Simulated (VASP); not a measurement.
# LuSb (Fm-3m) in VASP: further runs

LuSb is run at these levels: PBEsol; tasks: single point, relaxation of cell and atoms.

Program: VASP 6.6.1. These are calculated values, not measurements. Logs are shortened: lines on timing, memory, paths and dates and some standing lists are left out, and cuts for length are marked.

### 1 The cell of the first run

It takes space group Fm-3m (No. 225, cubic). The conventional cell has a = 5.940 Å, b = 5.940 Å, c = 5.940 Å, α = 90.00°, β = 90.00°, γ = 90.00°. Within 3.9 Å of Lu (site symmetry m-3m) lie 6 Sb at 2.97 Å. Within 3.9 Å of Sb (site symmetry m-3m) lie 6 Lu at 2.97 Å.

### 2 Single point, PBEsol

INCAR

```
PREC = Accurate
ENCUT = 600
EDIFF = 1E-6
ISMEAR = -1
SIGMA = 0.1
LREAL = F
LASPH = T
NELM = 120
ALGO = Normal
ISIF = 2
LWAVE = F
LCHARG = F
GGA = PS
NBANDS = 22
GGA_COMPAT = F
```

KPOINTS

```
regular mesh
0
Gamma
  9 9 9
```

POSCAR

```
LuSb
1.0
    0.0000000000      2.9701040868      2.9701040868
    2.9701040868      0.0000000000      2.9701040868
    2.9701040868      2.9701040868      0.0000000000
Lu Sb
1 1
Direct
    0.0000000000      0.0000000000      0.0000000000
    0.5000000000      0.5000000000      0.5000000000
```

Potentials or basis: VASP PAW PBE potentials, release 64 (Lu, Sb).

Run with:

```bash
$ cat potpaw_PBE.64/Lu/POTCAR potpaw_PBE.64/Sb/POTCAR > POTCAR
$ mpirun -np 1 vasp_std > vasp.out
```

OUTCAR:

```text
PREC = Accurate
   ENCUT = 600
   EDIFF = 1E-6
   ISMEAR = -1
   LREAL = F
   LASPH = T
   NELM = 120
   ISIF = 2
   GGA = PS

 ion  position               nearest neighbor table
   1  0.000  0.000  0.000-   2 2.97   2 2.97   2 2.97   2 2.97   2 2.97   2 2.97
   2  0.500  0.500  0.500-   1 2.97   1 2.97   1 2.97   1 2.97   1 2.97   1 2.97

  LATTYP: Found a face centered cubic cell.
 ALAT       =     5.9402081736

  Lattice vectors:

 A1 = (   0.0000000000,   2.9701040868,   2.9701040868)
 A2 = (   2.9701040868,   0.0000000000,   2.9701040868)
 A3 = (   2.9701040868,   2.9701040868,   0.0000000000)

Analysis of symmetry for initial positions (statically):
=====================================================================
 Subroutine PRICEL returns:
 Original cell was already a primitive cell.

 Routine SETGRP: Setting up the symmetry group for a
 face centered cubic supercell.

 Subroutine GETGRP returns: Found 48 space group operations
 (whereof 48 operations were pure point group operations)
 out of a pool of 48 trial point group operations.

The static configuration has the point symmetry O_h .

Analysis of symmetry for dynamics (positions and initial velocities):
=====================================================================
 Subroutine PRICEL returns:
 Original cell was already a primitive cell.

 Routine SETGRP: Setting up the symmetry group for a
 face centered cubic supercell.

 Subroutine GETGRP returns: Found 48 space group operations
 (whereof 48 operations were pure point group operations)
 out of a pool of 48 trial point group operations.

The dynamic configuration has the point symmetry O_h .

 Subroutine INISYM returns: Found 48 space group operations
 (whereof 48 operations are pure point group operations),
 and found     1 'primitive' translations

----------------------------------------------------------------------------------------

                                     Primitive cell

  volume of cell :      52.4017

  direct lattice vectors                    reciprocal lattice vectors
     0.000000000  2.970104087  2.970104087    -0.168344269  0.168344269  0.168344269
     2.970104087  0.000000000  2.970104087     0.168344269 -0.168344269  0.168344269
     2.970104087  2.970104087  0.000000000     0.168344269  0.168344269 -0.168344269

  length of vectors
     4.200361481  4.200361481  4.200361481     0.291580826  0.291580826  0.291580826

  position of ions in fractional coordinates (direct lattice)
     0.000000000  0.000000000  0.000000000
     0.500000000  0.500000000  0.500000000

  ion indices of the primitive-cell ions
   primitive index   ion index
                 1           1
                 2           2

----------------------------------------------------------------------------------------

 KPOINTS: regular mesh

Automatic generation of k-mesh.
 Grid dimensions read from file:
 generate k-points for:    9    9    9

 Generating k-lattice:

  Cartesian coordinates                     Fractional coordinates (reciprocal lattice)
    -0.018704919  0.018704919  0.018704919     0.111111111  0.000000000  0.000000000
     0.018704919 -0.018704919  0.018704919     0.000000000  0.111111111  0.000000000
     0.018704919  0.018704919 -0.018704919     0.000000000  0.000000000  0.111111111

  Length of vectors
     0.032397870  0.032397870  0.032397870

  Shift w.r.t. Gamma in fractional coordinates (k-lattice)
     0.000000000  0.000000000  0.000000000

 Subroutine IBZKPT returns following result:
 ===========================================

 Found     35 irreducible k-points:

 Following reciprocal coordinates:
            Coordinates               Weight
  0.000000  0.000000  0.000000      1.000000
  0.111111  0.000000  0.000000      8.000000
  0.222222  0.000000  0.000000      8.000000
  0.333333  0.000000  0.000000      8.000000
  0.444444  0.000000  0.000000      8.000000
  0.111111  0.111111  0.000000      6.000000
[... 16 lines left out ...]
 -0.333333  0.333333  0.000000     12.000000
  0.444444  0.444444  0.000000      6.000000
 [... further k-points ...]
   k-points           NKPTS =     35   k-points in BZ     NKDIM =     35   number of bands    NBANDS=     22
   number of dos      NEDOS =    301   number of ions     NIONS =      2
   total plane-waves  NPLWV =  46656
   dimension x,y,z NGX =    36 NGY =   36 NGZ =   36
   dimension x,y,z NGXF=    72 NGYF=   72 NGZF=   72
   ions per type =               1   1
   NGX,Y,Z   is equivalent  to a cutoff of  14.25, 14.25, 14.25 a.u.
   NGXF,Y,Z  is equivalent  to a cutoff of  28.50, 28.50, 28.50 a.u.
 SYSTEM =  unknown system
   PREC   = accura    normal or accurate (medium, high low for compatibility)
   ISTART =      0    job   : 0-new  1-cont  2-samecut
   ICHARG =      2    charge: 1-file 2-atom 10-const
   ISPIN  =      1    spin polarized calculation?
   LNONCOLLINEAR =      F non collinear calculations
   LSORBIT =      F    spin-orbit coupling
   LASPH  =      T    aspherical Exc in radial PAW
   ENCUT  =  600.0 eV  44.10 Ry    6.64 a.u.   8.39  8.39  8.39*2*pi/ulx,y,z
   NELM   =    120;   NELMIN=  2; NELMDL= -5     # of ELM steps
   EDIFF  = 0.1E-05   stopping-criterion for ELM
   LREAL  =      F    real-space projection
[... 7 lines left out ...]
   TEBEG  =    0.0;   TEEND  =   0.0 temperature during run
   PSTRESS=    0.0 pullay stress
   NELECT =      30.0000    total number of electrons
   NUPDOWN=      -1.0000    fix difference up-down
   EMIN   =  10.00;   EMAX   =-10.00  energy-range for DOS
   EFERMI =   0.00;   METHOD = LEGACY
   ISMEAR =    -1;   SIGMA  =   0.10  broadening in eV -4-tet -1-fermi 0-gaus
   EFERMI_NEDOS =   21; number of points for ismear=-14 and -15
   IALGO  =     38    algorithm
   IMIX   =      4    mixing-type and parameters
     AMIX     =   0.40;   BMIX     =  1.00
     AMIX_MAG =   1.60;   BMIX_MAG =  1.00
  volume/ion in A,a.u.               =      26.20       176.81
  Fermi-wavevector in a.u.,A,eV,Ry     =   1.359357  2.568813 25.141552  1.847852
  Thomas-Fermi vector in A             =   2.486112
   LORBIT       =      0    0 simple, 1 ext, 2 COOP (PROOUT), +10 PAW based schemes
   GGA     = PS    functional components
   LHFCALC =     F    Hartree Fock is set to
   AEXX    =    0.0000 exact exchange contribution
   IVDW    =     0    specifies the selected vdW correction
   LEPSILON=     F    determine dielectric tensor
   LRPA    =     F    only Hartree local field effects (RPA)
 non-spin polarized calculation
  energy-cutoff  :      600.00
  volume of cell :       52.40
 maximum number of plane-waves:      1807
 NGX is ok and might be reduce to    36
   NGX = 17   NGY = 17   NGZ = 17

 number of electron      30.0000005 magnetization

 Free energy of the ion-electron system (eV)
  ---------------------------------------------------
  ext. energy  EPLUGINS =         0.00000000
  ---------------------------------------------------
  free energy    TOTEN  =       -11.54360578 eV

  energy without entropy =      -11.53196199  energy(sigma->0) =      -11.53778388

 E-fermi :   5.3265     XC(G=0): -10.7453

 val. band max:        5.3200930154   @ k =  -0.4444   0.4444   0.0000
 cond. band min:       5.3966791341   @ k =   0.1111   0.0000   0.0000
 fundamental gap:      0.0765861187
 Fermi energy:         5.3265242266

 k-point     1 :       0.0000    0.0000    0.0000
  band No.  band energies     occupation
      1     -51.0421      2.00000
      2     -21.7053      2.00000
      3     -21.7053      2.00000
      4     -21.7053      2.00000
      5      -5.3904      2.00000
      6       0.1973      2.00000
[... 14 lines left out ...]
     21       9.5581      0.00000
     22      12.0601      0.00000

 k-point     2 :       0.1111    0.0000    0.0000
  band No.  band energies     occupation
      1     -51.0419      2.00000
      2     -21.7153      2.00000
      3     -21.7056      2.00000
      4     -21.7056      2.00000
      5      -5.2309      2.00000
      6       0.1949      2.00000
[... 14 lines left out ...]
     21      10.5325      0.00000
     22      12.5342      0.00000

 k-point     3 :       0.2222    0.0000    0.0000
  band No.  band energies     occupation
      1     -51.0413      2.00000
      2     -21.7405      2.00000
      3     -21.7066      2.00000
      4     -21.7066      2.00000
      5      -4.7774      2.00000
      6       0.1887      2.00000
[... 14 lines left out ...]
     21      11.8809      0.00000
     22      13.2513      0.00000

 k-point     4 :       0.3333    0.0000    0.0000
  band No.  band energies     occupation
      1     -51.0407      2.00000
      2     -21.7689      2.00000
      3     -21.7076      2.00000
      4     -21.7076      2.00000
      5      -4.1223      2.00000
      6       0.1817      2.00000
[... 14 lines left out ...]
     21      11.3756      0.00000
     22      13.7160      0.00000

 k-point     5 :       0.4444    0.0000    0.0000
  band No.  band energies     occupation
      1     -51.0403      2.00000
      2     -21.7873      2.00000
      3     -21.7083      2.00000
      4     -21.7083      2.00000
      5      -3.5269      2.00000
      6       0.1778      2.00000
[... 417 lines left out ...]
 k-point    22 :      -0.4444    0.3333    0.0000
  band No.  band energies     occupation
      1     -51.0396      2.00000
      2     -21.7678      2.00000
      3     -21.7444      2.00000
      4     -21.7255      2.00000
      5      -3.5543      2.00000
      6       0.2088      2.00000
[... 14 lines left out ...]
     21      11.4586      0.00000
     22      14.4581      0.00000

 k-point    23 :      -0.3333    0.3333    0.0000
  band No.  band energies     occupation
      1     -51.0397      2.00000
      2     -21.7594      2.00000
      3     -21.7555      2.00000
      4     -21.7186      2.00000
      5      -3.4452      2.00000
      6       0.2090      2.00000
[... 14 lines left out ...]
     21      11.7242      0.00000
     22      14.0843      0.00000

 k-point    24 :       0.4444    0.4444    0.0000
  band No.  band energies     occupation
      1     -51.0396      2.00000
      2     -21.7735      2.00000
      3     -21.7333      2.00000
      4     -21.7333      2.00000
      5      -3.7644      2.00000
      6       0.2105      2.00000
[... 14 lines left out ...]
     21      11.2651      0.00000
     22      16.5193      0.00000

 [... further k-points ...]
[... 5 lines left out ...]
  --------------------------------------------------------------------------------------
  -------------------------------------------------------------------------------------
  Total        0.7464153      0.7464153      0.7464153      0.0000000     -0.0000000      0.0000000
  in kB       22.8216016     22.8216016     22.8216016      0.0000000     -0.0000000      0.0000000
  external PRESSURE =      22.8216016 kB  Pullay stress =       0.0000000 kB

 VOLUME and BASIS-vectors are now :
 -----------------------------------------------------------------------------
  energy-cutoff  :      600.00
  volume of cell :       52.40
      direct lattice vectors                 reciprocal lattice vectors
     0.000000000  2.970104087  2.970104087    -0.168344269  0.168344269  0.168344269
     2.970104087  0.000000000  2.970104087     0.168344269 -0.168344269  0.168344269
     2.970104087  2.970104087  0.000000000     0.168344269  0.168344269 -0.168344269

 POSITION                                       TOTAL-FORCE (eV/Angst)
 -----------------------------------------------------------------------------------
      0.00000      0.00000      0.00000         0.000000     -0.000000      0.000000
      2.97010      2.97010      2.97010         0.000000      0.000000     -0.000000
 -----------------------------------------------------------------------------------
    total drift:                               -0.000000     -0.000000      0.000000

  FREE ENERGIE OF THE ION-ELECTRON SYSTEM (eV)
  ---------------------------------------------------
  free  energy   TOTEN  =       -11.5436057787 eV

  energy  without entropy=      -11.5319619855  energy(sigma->0) =      -11.53778388
```

It took 59 s on 1 thread of AMD EPYC 7R13 (Zen 3), shared host; peak memory 0.21 GiB.

Results:

```yaml
Free_energy: -11.5436 eV
Pressure: 2.3 GPa
Band_gap_on_the_k_mesh: zero (bands 15 and 16 overlap by 1.66 eV)
```

Caveat: the PAW data sets were made with another functional, which shifts forces and pressure a little; spin-orbit coupling is left out, which moves the levels of the heavy elements.

### 3 Relaxation of cell and atoms, PBEsol, target pressure 2 GPa, at which the enthalpy is minimised

This run uses another cell than the first one, of 28.08 Å³/atom.

INCAR

```
  PREC = Accurate
  ENCUT = 600
  EDIFF = 1E-7
  ISMEAR = -1
  SIGMA = 0.1
  LREAL = F
  LASPH = T
  NELM = 120
  ALGO = Normal
  ISIF = 3
  LWAVE = F
  LCHARG = F
  GGA = PS
  IBRION = 2
  NSW = 60
  EDIFFG = -0.05
  PSTRESS = 20.0
  GGA_COMPAT = F
  NELMIN = 4
```

KPOINTS

```
Automatic mesh
0
Gamma
  9 9 9
```

POSCAR

```
LuSb
1.0
    0.0000000000      3.0393310000      3.0393310000
    3.0393310000      0.0000000000      3.0393310000
    3.0393310000      3.0393310000      0.0000000000
Lu Sb
1 1
Direct
    0.0000000000      0.0000000000      0.0000000000
    0.5000000000      0.5000000000      0.5000000000
```

Potentials or basis: VASP PAW PBE potentials, release 64 (Lu, Sb).

Run with:

```bash
$ cat potpaw_PBE.64/Lu/POTCAR potpaw_PBE.64/Sb/POTCAR > POTCAR
$ mpirun -np 1 vasp_std > vasp.out
```

Run time: 2.9 min. Hardware: 1 thread of AMD EPYC 7R13 (Zen 3), shared host; peak memory 0.22 GiB.

It converged, with:

```yaml
Free_energy: -11.5470 eV
Relaxed_volume: 26.32 Å³/atom
Relaxed_cell: a = 4.207 Å, b = 4.207 Å, c = 4.207 Å, α = 60.00°, β = 60.00°, γ = 60.00°
Space_group_after_relaxing_to_0.1_Å: Fm-3m (No. 225)
Energy_change_on_relaxing_the_run_minimises_the_enthalpy: -3.3 meV/atom
Ionic_steps: 3
Pressure_after_relaxing: 2.0 GPa
Band_gap_on_the_k_mesh: zero (bands 15 and 16 overlap by 1.64 eV)
```

Step by step:
```csv
step,energy change (eV),largest force (eV/Å),pressure (GPa),volume (Å³)
1,0.0000,0.0000,-2.32,56.15
2,0.0512,0.0000,5.68,50.22
3,-0.0066,0.0000,1.97,52.64
```

Final structure:
```
CELL_PARAMETERS angstrom
0.00000 2.97455 2.97455
2.97455 0.00000 2.97455
2.97455 2.97455 0.00000
ATOMIC_POSITIONS crystal
Lu 0.00000 0.00000 0.00000
Sb 0.50000 0.50000 0.50000
```

Levels at points of the mesh, in eV from the Fermi level:
| k point | band 11 | band 12 | band 13 | band 14 | band 15 | band 16 | band 17 | band 18 | band 19 |
| --- | --- | --- | --- | --- | --- | --- | --- | --- | --- |
| (0.00, 0.00, 0.00) | -5.09 | -5.09 | 1.00 | 1.00 | 1.00 | 1.15 | 1.15 | 1.15 | 2.00 |

Caveat: the cell is relaxed towards a set pressure, so the run minimises the enthalpy, not the energy; the PAW data sets were made with another functional, which shifts forces and pressure a little; spin-orbit coupling is left out, which moves the levels of the heavy elements.

The gap in the log of VASP goes by the Fermi energy; the results here count the filled bands.